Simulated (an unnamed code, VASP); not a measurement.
## Cross-check of TaC between VASP and the unnamed code

Wanted: the spread between two codes on one cell, functional and k mesh. The cell is taken from a series of runs on this material, whose earlier steps may have relaxed, scaled, displaced or heated it; both programs get it as it stands.

Method: plane waves, with VASP 6.6.1 beside it; PBE, in the unnamed code.

## Step 1: The structure

It takes space group Fm-3m (No. 225, cubic). The conventional cell has a = 4.476 Å, b = 4.476 Å, c = 4.476 Å, α = 90.00°, β = 90.00°, γ = 90.00°. Nearest to Ta lie 6 C at 2.24 Å. Nearest to C lie 6 Ta at 2.24 Å. Farther neighbours are not listed.

## Step 2: unnamed code: zone-centre phonons, PBE

The unnamed code runs on its default PAW (the set named soft_2) files.

Second derivatives magnify differences that forces hide, and they need a tight electronic threshold.

input.yaml

```yaml
crystal:
  lattice:
    - [0.0, 2.2378159483, 2.2378159483]
    - [2.2378159483, 0.0, 2.2378159483]
    - [2.2378159483, 2.2378159483, 0.0]
  atoms:
    - { symbol: Ta, position: [0.0, 0.0, 0.0] }
    - { symbol: C, position: [0.5, 0.5, 0.5] }
kpoints:
  mp_grid: { grid: [20, 20, 20] }
hamiltonian:
  xc: pbe
scf:
  occupations: { method: fermi_dirac, width: 0.1 }
output:
  eigenvalues: true
phonons:
  method: dfpt
  qpoints: [[0, 0, 0], [0.25, 0.0, 0.25], [0.5, 0.0, 0.5]]
```

Command:

```sh
> dft run input.yaml --threads 4 --pin off --max-ram 8192MiB --backend cpu --events-out ev --progress --plain --runs-dir out
```

Numbers of over 12 decimals in the logs are rounded to 6 here.

What it wrote:

```text
Engine: dft, aarch64-unknown-linux-gnu
Pseudopotentials: kind: paw
Pseudopotential: Ta, paw, valence charge 13, recommended cutoff 420 eV (normal), Ta.paw
Pseudopotential: C, paw, valence charge 4, recommended cutoff 420 eV (normal), C.paw
Functional definition: PBE
  parameter kappa = 0.804
  parameter beta = 0.066725
  exchange = pbe_x(kappa = kappa, mu = beta*pi^2/3)
  correlation = pbe_c(beta = beta)
Crystal: 2 atoms, lattice volume = 22.413 Å³
Basis set: ecut = 420 eV, 411 PW (Γ), exchange–correlation on 48×48×48 points (8 copies of the dense FFT grid, shifted against one another)
Bands: 13, of which v1, the nominal top of the filled ones, is band 9 counted from 1 (8 counted from 0)
Symmetry: 48 space group operations
k-points: 256 of 8000
Non-local potential: Ta, projectors of the file, l = 0: 3, l = 1: 2, l = 2: 2, l = 3: 1
Non-local potential: C, projectors of the file, l = 0: 2, l = 1: 2, l = 2: 1
PAW form: soft (Blöchl's): semilocal exchange-correlation on the pseudo side does not see the compensation charge
PAW one-centre angular grid: Ta, 590 points (default); XC on 64 Gauss nodes
PAW one-centre angular grid: C, 110 points (default); XC on 64 Gauss nodes
Initial density: superposition of atomic densities (neutral atoms: chi_scale 0, normalization atom), corrected by the library's trained network
Initial wavefunctions: pseudopotential atomic-orbital guess
Functional: x = pbe(κ = 0.804, μ = 0.219515), c = pbe(β = 0.066725)
SCF iter   1: F=—  HF=-10184.396394 eV  |F-HF|=—  |Δ(HF+E_count)|=         —  Δρ=1.86e-3  dr2=5.52e-4  ethr=1.77e-3  ⟨swp⟩=5.5  Hψ=39632  notcnv=0  defer=209
automatic band count: the SCF goes on with 17 bands, as 13 were too few: the levels above may hold too much charge
preconditioner: auto → none  [metal: Δε(μ)=0.003 eV  Ē_g=14.506 eV  σ=0.100 eV  W_gap=0.01  n_scr=8 (ndim 8)  ℏωp=23.5 eV  f_vac=0.000  D(μ)=0.63/eV (n_scr^D=0)  sad-step TF]
SCF iter   2: F=—  HF=-10184.396106 eV  |F-HF|=—  |Δ(HF+E_count)|=   2.89e-4  Δρ=1.38e-3  dr2=3.99e-4  ethr=3.25e-6  ⟨swp⟩=2.3  Hψ=7538  notcnv=0  defer=214
SCF iter   3: F=—  HF=-10184.396122 eV  |F-HF|=—  |Δ(HF+E_count)|=   1.66e-5  Δρ=3.47e-4  dr2=1.35e-5  ethr=2.35e-6  ⟨swp⟩=2.2  Hψ=4804  notcnv=0  defer=214
SCF iter   4: F=—  HF=-10184.396120 eV  |F-HF|=—  |Δ(HF+E_count)|=   1.86e-6  Δρ=8.55e-5  dr2=6.28e-7  ethr=7.94e-8  ⟨swp⟩=2.0  Hψ=4674  notcnv=0  defer=214
SCF iter   5: F=—  HF=-10184.396119 eV  |F-HF|=—  |Δ(HF+E_count)|=   1.15e-6  Δρ=1.38e-5  dr2=2.38e-8  ethr=3.70e-9  ⟨swp⟩=1.8  Hψ=4771  notcnv=0  defer=214
SCF iter   6: F=—  HF=-10184.396119 eV  |F-HF|=—  |Δ(HF+E_count)|=   3.66e-9  Δρ=1.31e-6  dr2=3.98e-10  ethr=1.40e-10  ⟨swp⟩=2.5  Hψ=5917  notcnv=0  defer=214
SCF iter   7: F=—  HF=-10184.396119 eV  |F-HF|=—  |Δ(HF+E_count)|=  4.73e-11  Δρ=3.90e-7  dr2=1.17e-11  ethr=2.34e-12  ⟨swp⟩=2.2  Hψ=5024  notcnv=0  defer=214
SCF iter   8: F=-10184.396119 eV  HF=-10184.396119 eV  |F-HF|=3.64e-12  |Δ(HF+E_count)|=  9.09e-12  Δρ=8.40e-8  dr2=1.21e-12  ethr=1.00e-12  ⟨swp⟩=8.9  Hψ=17419  notcnv=0
SCF 1 converged in 8 iterations: F = -10184.396119 eV  dr2 = 1.21e-12
  greatest PAW one-centre occupation: 0.999 electrons in one spin orbital (limit 2), on the Ta atom at site 0 (counted from 0), in its partial waves of l = 0
NSCF: frozen V_eff on 256 k-points
NSCF: frozen V_eff on 641 k-points
DFPT response loops at q = (0, 0, 0) (fractional): preconditioner auto → Kerker (q_TF=auto, 2.605 Å⁻¹) (partly filled bands, converged f_vac=0.000); β = 1.00, the filter's whole step (`scf.mixing.beta` (0.50) is not read by the response loops under this deck's `scf.mixing.preconditioner`; to damp them name `kerker` or `kerker_dos`, under which they read `scf.mixing.beta`, and type it under 1.00, their step now; both keys bind the ground state too); Broyden in place of MSR1
NSCF: frozen V_eff on 4420 k-points
DFPT response loops at q = (0.25, 0, 0.25) (fractional): mixed as the last ones told, above
NSCF: frozen V_eff on 2332 k-points
DFPT response loops at q = (0.5, 0, 0.5) (fractional): mixed as the last ones told, above
SCF converged after 8 iterations
Free energy (F): -10184.396119 eV
Harris-Foulkes:  -10184.396119 eV  (|F-HF|=3.64e-12)
Internal energy: -10184.375269 eV  (E = F + TS)
E sigma→0 (E₀):  -10184.385694 eV
Entropy (-TS):   -0.020850 eV (-10.425 meV/atom)
Fermi energy:    19.739159 eV
--- Per-component energies (eV) ---
  E_band       = -69.005022
  E_kinetic    = 456.200162
  E_local      = -561.055612  (includes V_loc(G=0)·N_el)
  E_nonlocal   = 40.803857
  E_hartree    = 190.176918
  E_xc         = -267.890007
  E_vxc        = -265.466421  (∫ρ·V_xc dr)
  E_paw        = -8495.821833  (= ΣΔE_a)
  E_vpaw       = -119.841004  (= ΣTr[D̂ρ^β])
  E_aug_tail   = 0.000165  (compensation charges beyond the density's cutoff)
  E_ewald      = -1546.788919
  E_smearing   = -0.020850  (= −TS)
  E_closure    = 0.000000  (closes the sum)
  Σ components = -10184.396119   (vs F -10184.396119, Δ=0.00e0)
--- Band table (eV; the first three rows and the last of 256) ---
  k-point 0: bands = [... 5 lower, 18.4240, 18.4240, 18.4240, 19.2427, 19.2427, 19.2427, 20.3787, 20.3787, ... 4 higher]
  k-point 1: bands = [... 5 lower, 17.9990, 18.2790, 18.2790, 18.9414, 18.9414, 19.5127, 20.9617, 20.9617, ... 4 higher]
  k-point 2: bands = [... 5 lower, 17.2244, 17.6633, 17.6633, 18.9575, 18.9575, 19.8676, 21.9699, 21.9699, ... 4 higher]
  k-point 255: bands = [... 5 lower, 14.4931, 14.7666, 14.7666, 21.3150, 21.3150, 23.7637, 24.6033, 25.9663, ... 4 higher]
--- Phonons (Γ-DFPT): 2 representative perturbations + reference (Σ response iterations 6) ---
  ASR residual: 5.471e-4 → 0.000e0 eV/Å²; symmetrization residual: 1.045e-6 eV/Å²
  ASR residual per site (eV/Å²): 5.47e-4 1.10e-4
  Γ frequencies (cm⁻¹): 0.00 0.00 0.00 538.74 538.74 538.74
  non-analytic LO–TO correction: not included (Born effective charges unavailable; polar crystals: no LO–TO splitting at Γ)
--- Phonons (arbitrary-q DFPT): 3 explicit q-points ---
  q = [0, 0, 0] (of the zone-centre solve; hermiticity 1.74e-7, symmetrization 1.58e-13): -0.00 -0.00 0.00 538.74 538.74 538.74
  q = [0.25, 0, 0.25] (4 solved perturbations in 6840 linear systems a pass and spin channel, the states on 2210 of 8000 k-point pairs; hermiticity 4.76e-8, symmetrization 3.26e-14): 114.60 114.60 142.97 549.28 549.28 639.98
  q = [0.5, 0, 0.5] (4 solved perturbations in 3614 linear systems a pass and spin channel, the states on 1166 of 8000 k-point pairs; hermiticity 4.04e-8, symmetrization 4.10e-14): 148.16 148.16 171.77 576.12 576.12 611.75
  sum rule: each row above includes the acoustic sum rule's correction from the zone centre's row sums; it moved no ω² by more than (1.58 cm⁻¹)²
```

The job ended after 86 s (4 threads of Arm Neoverse V1, shared host; peak memory 1.9 GiB).

## Step 3: VASP: zone-centre phonons, PBE

The same cell, functional, mesh and smearing now go to VASP, with its own data sets.

Lines of VASP's logs that name or quote its potential files are left out.

INCAR

```
SYSTEM = TaC
PREC = Accurate
ENCUT = 600
EDIFF = 1E-08
NELM = 120
ISMEAR = -1
SIGMA = 0.1
LREAL = .FALSE.
ALGO = Normal
GGA = PE
NBANDS = 13
LASPH = .TRUE.
LORBIT = 11
LWAVE = .FALSE.
LCHARG = .FALSE.
ISIF = 2
IBRION = 8
GGA_COMPAT = .FALSE.
KPAR = 2
```

POSCAR

```
TaC
1.0
    0.0000000000      2.2378159483      2.2378159483
    2.2378159483      0.0000000000      2.2378159483
    2.2378159483      2.2378159483      0.0000000000
Ta C
1 1
Direct
    0.0000000000      0.0000000000      0.0000000000
    0.5000000000      0.5000000000      0.5000000000
```

KPOINTS

```
Automatic mesh
0
Gamma
20 20 20
0 0 0
```

PAW data sets: Ta_pv and C (PBE family, release 64).

Command:

```sh
> mpirun -np 2 vasp_std
```

What it wrote:

```text
[banner, memory and clock lines left out]
running    2 mpi-ranks, on    1 nodes
 distrk:  each k-point on    1 cores,    2 groups
 distr:  one band on    1 cores,    1 groups

 POSCAR found type information on POSCAR TaC
 POSCAR found :  2 types and       2 ions
 LDA part: xc-table for (Slater+PW92), standard interpolation
 POSCAR, INCAR and KPOINTS ok, starting setup
 FFT: planning ... GRIDC
 FFT: planning ... GRID_SOFT
 FFT: planning ... GRID
 WAVECAR not read
 entering main loop
       N       E                     dE             d eps       ncg     rms          rms(c)
DAV:   1     0.880376191262E+02    0.88038E+02   -0.85837E+03  6664   0.125E+03
DAV:   2    -0.226199912539E+02   -0.11066E+03   -0.10582E+03  8101   0.319E+02
DAV:   3    -0.256741647426E+02   -0.30542E+01   -0.30196E+01  8102   0.471E+01
DAV:   4    -0.256973953571E+02   -0.23231E-01   -0.23196E-01  7341   0.439E+00
DAV:   5    -0.256975497019E+02   -0.15434E-03   -0.15432E-03  8093   0.332E-01    0.239E+01
DAV:   6    -0.222725010606E+02    0.34250E+01   -0.94587E+00  7709   0.271E+01    0.871E+00
DAV:   7    -0.222428861526E+02    0.29615E-01   -0.44522E-01  7471   0.520E+00    0.583E+00
DAV:   8    -0.222205141022E+02    0.22372E-01   -0.11539E-01  7876   0.270E+00    0.128E+00
DAV:   9    -0.222139648392E+02    0.65493E-02   -0.16718E-02  7691   0.841E-01    0.125E-01
DAV:  10    -0.222140081578E+02   -0.43319E-04   -0.83654E-04  8111   0.347E-01    0.456E-02
DAV:  11    -0.222139598389E+02    0.48319E-04   -0.84431E-05  7986   0.891E-02    0.103E-02
DAV:  12    -0.222139589550E+02    0.88389E-06   -0.12465E-05  7851   0.301E-02    0.366E-03
DAV:  13    -0.222139582876E+02    0.66741E-06   -0.21545E-07  8144   0.447E-03    0.379E-03
DAV:  14    -0.222139582775E+02    0.10130E-07   -0.11920E-07  7826   0.248E-03    0.428E-04
DAV:  15    -0.222139582945E+02   -0.17031E-07   -0.37575E-09  3653   0.538E-04    0.131E-04
DAV:  16    -0.222139582988E+02   -0.42833E-08   -0.80514E-10  3388   0.227E-04
   1 F= -.22213958E+02 E0= -.22203554E+02  d E =-.208089E-01
 Linear response reoptimize wavefunctions to high precision
DAV:   1    -0.222139582937E+02    0.50522E-08   -0.23069E-10  3793   0.118E-04
DAV:   2    -0.222139582938E+02   -0.26830E-10   -0.34037E-11  3358   0.457E-05
 Linear response DOF=           2
 Linear response progress:
  Degree of freedom:   1/  2
       N       E                     dE             d eps       ncg     rms          rms(c)
RMM:   1    -0.143308912914E+00   -0.14331E+00    0.10996E+01 17192   0.268E+01
RMM:   2    -0.172009932205E+00   -0.28701E-01   -0.28977E-02 25820   0.164E+00    0.117E-01
RMM:   3    -0.170971796529E+00    0.10381E-02   -0.17318E-03 30692   0.313E-01    0.577E-02
RMM:   4    -0.170139571990E+00    0.83222E-03   -0.24951E-04 32726   0.124E-01    0.208E-02
RMM:   5    -0.169852954440E+00    0.28662E-03   -0.23867E-05 32779   0.301E-02    0.468E-03
RMM:   6    -0.169837794944E+00    0.15159E-04   -0.36045E-06 31847   0.997E-03    0.990E-04
RMM:   7    -0.169833822091E+00    0.39729E-05   -0.17603E-06 33536   0.345E-03    0.356E-04
RMM:   8    -0.169834737204E+00   -0.91511E-06   -0.83387E-07 33632   0.139E-03    0.115E-04
RMM:   9    -0.169836283867E+00   -0.15467E-05   -0.63189E-07 32654   0.645E-04    0.462E-05
RMM:  10    -0.169836843660E+00   -0.55979E-06   -0.34183E-07 32998   0.351E-04    0.173E-05
RMM:  11    -0.169837070438E+00   -0.22678E-06   -0.18042E-07 34972   0.188E-04    0.275E-06
RMM:  12    -0.169837106029E+00   -0.35591E-07   -0.11064E-07 34994   0.100E-04    0.196E-06
RMM:  13    -0.169837080505E+00    0.25524E-07   -0.74040E-08 31849   0.598E-05    0.440E-06
RMM:  14    -0.169837099308E+00   -0.18803E-07   -0.42018E-08 27978   0.377E-05    0.396E-06
RMM:  15    -0.169837135285E+00   -0.35977E-07   -0.25137E-08 29984   0.264E-05    0.234E-06
RMM:  16    -0.169837144235E+00   -0.89502E-08   -0.16507E-08 23989   0.157E-05    0.218E-06
 first order change of Fermi-energy   0.24353E-03
 force on displaced ion       1 direction 1 : -12.028   0.000   0.000
 Linear response progress:
  Degree of freedom:   2/  2
       N       E                     dE             d eps       ncg     rms          rms(c)
RMM:   1    -0.124104788482E+00   -0.12410E+00    0.39209E-02 36699   0.212E+00
RMM:   2    -0.120117078161E+00    0.39877E-02   -0.33817E-03 28709   0.399E-01    0.150E-01
RMM:   3    -0.120523557508E+00   -0.40648E-03   -0.82359E-04 25273   0.180E-01    0.712E-02
RMM:   4    -0.121473811239E+00   -0.95025E-03   -0.44998E-04 26922   0.129E-01    0.180E-02
RMM:   5    -0.121521973900E+00   -0.48163E-04   -0.18670E-05 29445   0.345E-02    0.336E-03
RMM:   6    -0.121533052489E+00   -0.11079E-04   -0.14187E-06 29277   0.808E-03    0.135E-03
RMM:   7    -0.121524642876E+00    0.84096E-05   -0.17740E-07 30483   0.264E-03    0.207E-04
RMM:   8    -0.121527031467E+00   -0.23886E-05   -0.42216E-08 30985   0.776E-04    0.123E-04
RMM:   9    -0.121525771049E+00    0.12604E-05   -0.29173E-10 30272   0.305E-04    0.163E-05
RMM:  10    -0.121525789079E+00   -0.18030E-07   -0.85398E-09 33565   0.932E-05    0.984E-06
RMM:  11    -0.121525853903E+00   -0.64824E-07   -0.81407E-09 32381   0.289E-05    0.166E-06
RMM:  12    -0.121525853903E+00    0.57162E-13   -0.28852E-10 30281   0.105E-05    0.822E-07
 first order change of Fermi-energy   0.14910E-03
 force on displaced ion       2 direction 1 : -12.029   0.000   0.000
 Linear response finished
```

OUTCAR, selected parts (step 3):

```text
ion  position               nearest neighbor table
   1  0.000  0.000  0.000-   2 2.24   2 2.24   2 2.24   2 2.24   2 2.24   2 2.24
   2  0.500  0.500  0.500-   1 2.24   1 2.24   1 2.24   1 2.24   1 2.24   1 2.24

  LATTYP: Found a face centered cubic cell.
 ALAT       =     4.4756318966

 Subroutine GETGRP returns: Found 48 space group operations
 (whereof 48 operations were pure point group operations)

The static configuration has the point symmetry O_h .

 Found    256 irreducible k-points:

   k-points           NKPTS =    256   k-points in BZ     NKDIM =    256   number of bands    NBANDS=     13

   dimension x,y,z NGX =    28 NGY =   28 NGZ =   28
   dimension x,y,z NGXF=    56 NGYF=   56 NGZF=   56

   ENCUT  =  600.0 eV  44.10 Ry    6.64 a.u.   6.32  6.32  6.32*2*pi/ulx,y,z

   NELECT =      15.0000    total number of electrons

 k-points in reciprocal lattice and weights: Automatic mesh
   0.00000000  0.00000000  0.00000000       0.000
   0.05000000  0.00000000  0.00000000       0.001
   0.10000000  0.00000000  0.00000000       0.001
   0.15000000  0.00000000  0.00000000       0.001
   0.20000000  0.00000000  0.00000000       0.001
   0.25000000  0.00000000  0.00000000       0.001
   0.30000000  0.00000000  0.00000000       0.001
   0.35000000  0.00000000  0.00000000       0.001
   0.40000000  0.00000000  0.00000000       0.001
[...]
-0.30000000  0.50000000  0.20000000       0.002
  -0.25000000  0.50000000  0.25000000       0.001

 average (electrostatic) potential at core
       1 -35.4432       2 -46.8427

  Total        0.0880064      0.0880064      0.0880064     -0.0000000     -0.0000000     -0.0000000
  in kB        6.2910304      6.2910304      6.2910304     -0.0000000     -0.0000000     -0.0000000
  external PRESSURE =       6.2910304 kB  Pullay stress =       0.0000000 kB

  energy-cutoff  :      600.00
  volume of cell :       22.41
      direct lattice vectors                 reciprocal lattice vectors
     0.000000000  2.237815948  2.237815948    -0.223432137  0.223432137  0.223432137
     2.237815948  0.000000000  2.237815948     0.223432137 -0.223432137  0.223432137
     2.237815948  2.237815948  0.000000000     0.223432137  0.223432137 -0.223432137

 POSITION                                       TOTAL-FORCE (eV/Angst)
 -----------------------------------------------------------------------------------
      0.00000      0.00000      0.00000        -0.000000      0.000000      0.000000
      2.23782      2.23782      2.23782         0.000000     -0.000000     -0.000000
 -----------------------------------------------------------------------------------
    total drift:                                0.000000      0.000000      0.000000

 Eigenvectors and eigenvalues of the dynamical matrix
 ----------------------------------------------------

   1 f  =   16.155669 THz   101.509062 2PiTHz  538.895109 cm-1    66.814448 meV
             X         Y         Z           dx          dy          dz
      0.000000  0.000000  0.000000     0.239311    0.070528    0.000000
      2.237816  2.237816  2.237816    -0.928879   -0.273753    0.000000

   2 f  =   16.155669 THz   101.509062 2PiTHz  538.895109 cm-1    66.814448 meV
             X         Y         Z           dx          dy          dz
      0.000000  0.000000  0.000000     0.000000    0.000000   -0.249487
      2.237816  2.237816  2.237816     0.000000    0.000000    0.968378

   3 f  =   16.155669 THz   101.509062 2PiTHz  538.895109 cm-1    66.814448 meV
             X         Y         Z           dx          dy          dz
      0.000000  0.000000  0.000000     0.070528   -0.239311   -0.000000
      2.237816  2.237816  2.237816    -0.273753    0.928879   -0.000000

   4 f/i=    0.000081 THz     0.000510 2PiTHz    0.002705 cm-1     0.000335 meV
             X         Y         Z           dx          dy          dz
      0.000000  0.000000  0.000000    -0.906772   -0.336217    0.049798
      2.237816  2.237816  2.237816    -0.233615   -0.086621    0.012830

   5 f/i=    0.000081 THz     0.000510 2PiTHz    0.002705 cm-1     0.000335 meV
             X         Y         Z           dx          dy          dz
      0.000000  0.000000  0.000000     0.000050   -0.142013   -0.957908
      2.237816  2.237816  2.237816     0.000013   -0.036587   -0.246790

   6 f/i=    0.000081 THz     0.000510 2PiTHz    0.002705 cm-1     0.000335 meV
             X         Y         Z           dx          dy          dz
      0.000000  0.000000  0.000000     0.339884   -0.896965    0.132996
      2.237816  2.237816  2.237816     0.087566   -0.231089    0.034264

 ELASTIC MODULI CONTR FROM IONIC RELAXATION (kBar)
 Direction    XX          YY          ZZ          XY          YZ          ZX
 --------------------------------------------------------------------------------
 XX           0.0000      0.0000      0.0000      0.0000      0.0000      0.0000
 YY           0.0000      0.0000      0.0000      0.0000      0.0000      0.0000
 ZZ           0.0000      0.0000      0.0000      0.0000      0.0000      0.0000
 XY           0.0000      0.0000      0.0000      0.0000      0.0000      0.0000
 YZ           0.0000      0.0000      0.0000      0.0000      0.0000      0.0000
 ZX           0.0000      0.0000      0.0000      0.0000      0.0000      0.0000
 --------------------------------------------------------------------------------
```

## Step 4: Differences

Known differences besides the potentials themselves: the data sets hold 17 valence electrons in the unnamed code (on its default PAW (the set named soft_2) files) and 15 in VASP; the cutoff is 420 eV in the unnamed code and 600 eV in VASP. Total energies have different zeros and are not compared.

Both answers:

```
                  quantity  unnamed  VASP  difference
optical mode 1 to 3 (cm⁻¹)   538.7  538.9     -0.03 %
```

Modes are paired by rising frequency, not by their patterns, so a pair may set unlike modes beside each other; they are those without the splitting of longitudinal modes.

## Step 5: What came out

| Item | Value |
| --- | --- |
| r.m.s. difference of the optical zone-centre modes, each program's sorted by frequency (zone-centre phonons, PBE) | 0.16 cm⁻¹ |

The r.m.s. difference of the optical zone-centre modes, each program's sorted by frequency is 0.16 cm⁻¹ (zone-centre phonons, PBE). The data sets hold unlike numbers of valence electrons (17 in the unnamed code and 15 in VASP), so part of the differences may come from the potentials. Such differences can come from data sets, numerical settings and the points named under the comparisons, not from the functional's error against experiment.

[Lines on the potential files, build, host, timing and source positions are cut from VASP's logs without a mark.]

[Logs are printed without paths, hosts, clocks, repeated set-up lines and the standing remarks that a program may print on its own settings, such as how far it seeks lower states.]

[Hosts, paths, dates, database ids (printed as entryN), source tags and the programs' standing remarks are cut or masked in the printed files.]

[VASP runs that did not converge can be left out without a line of their own.]
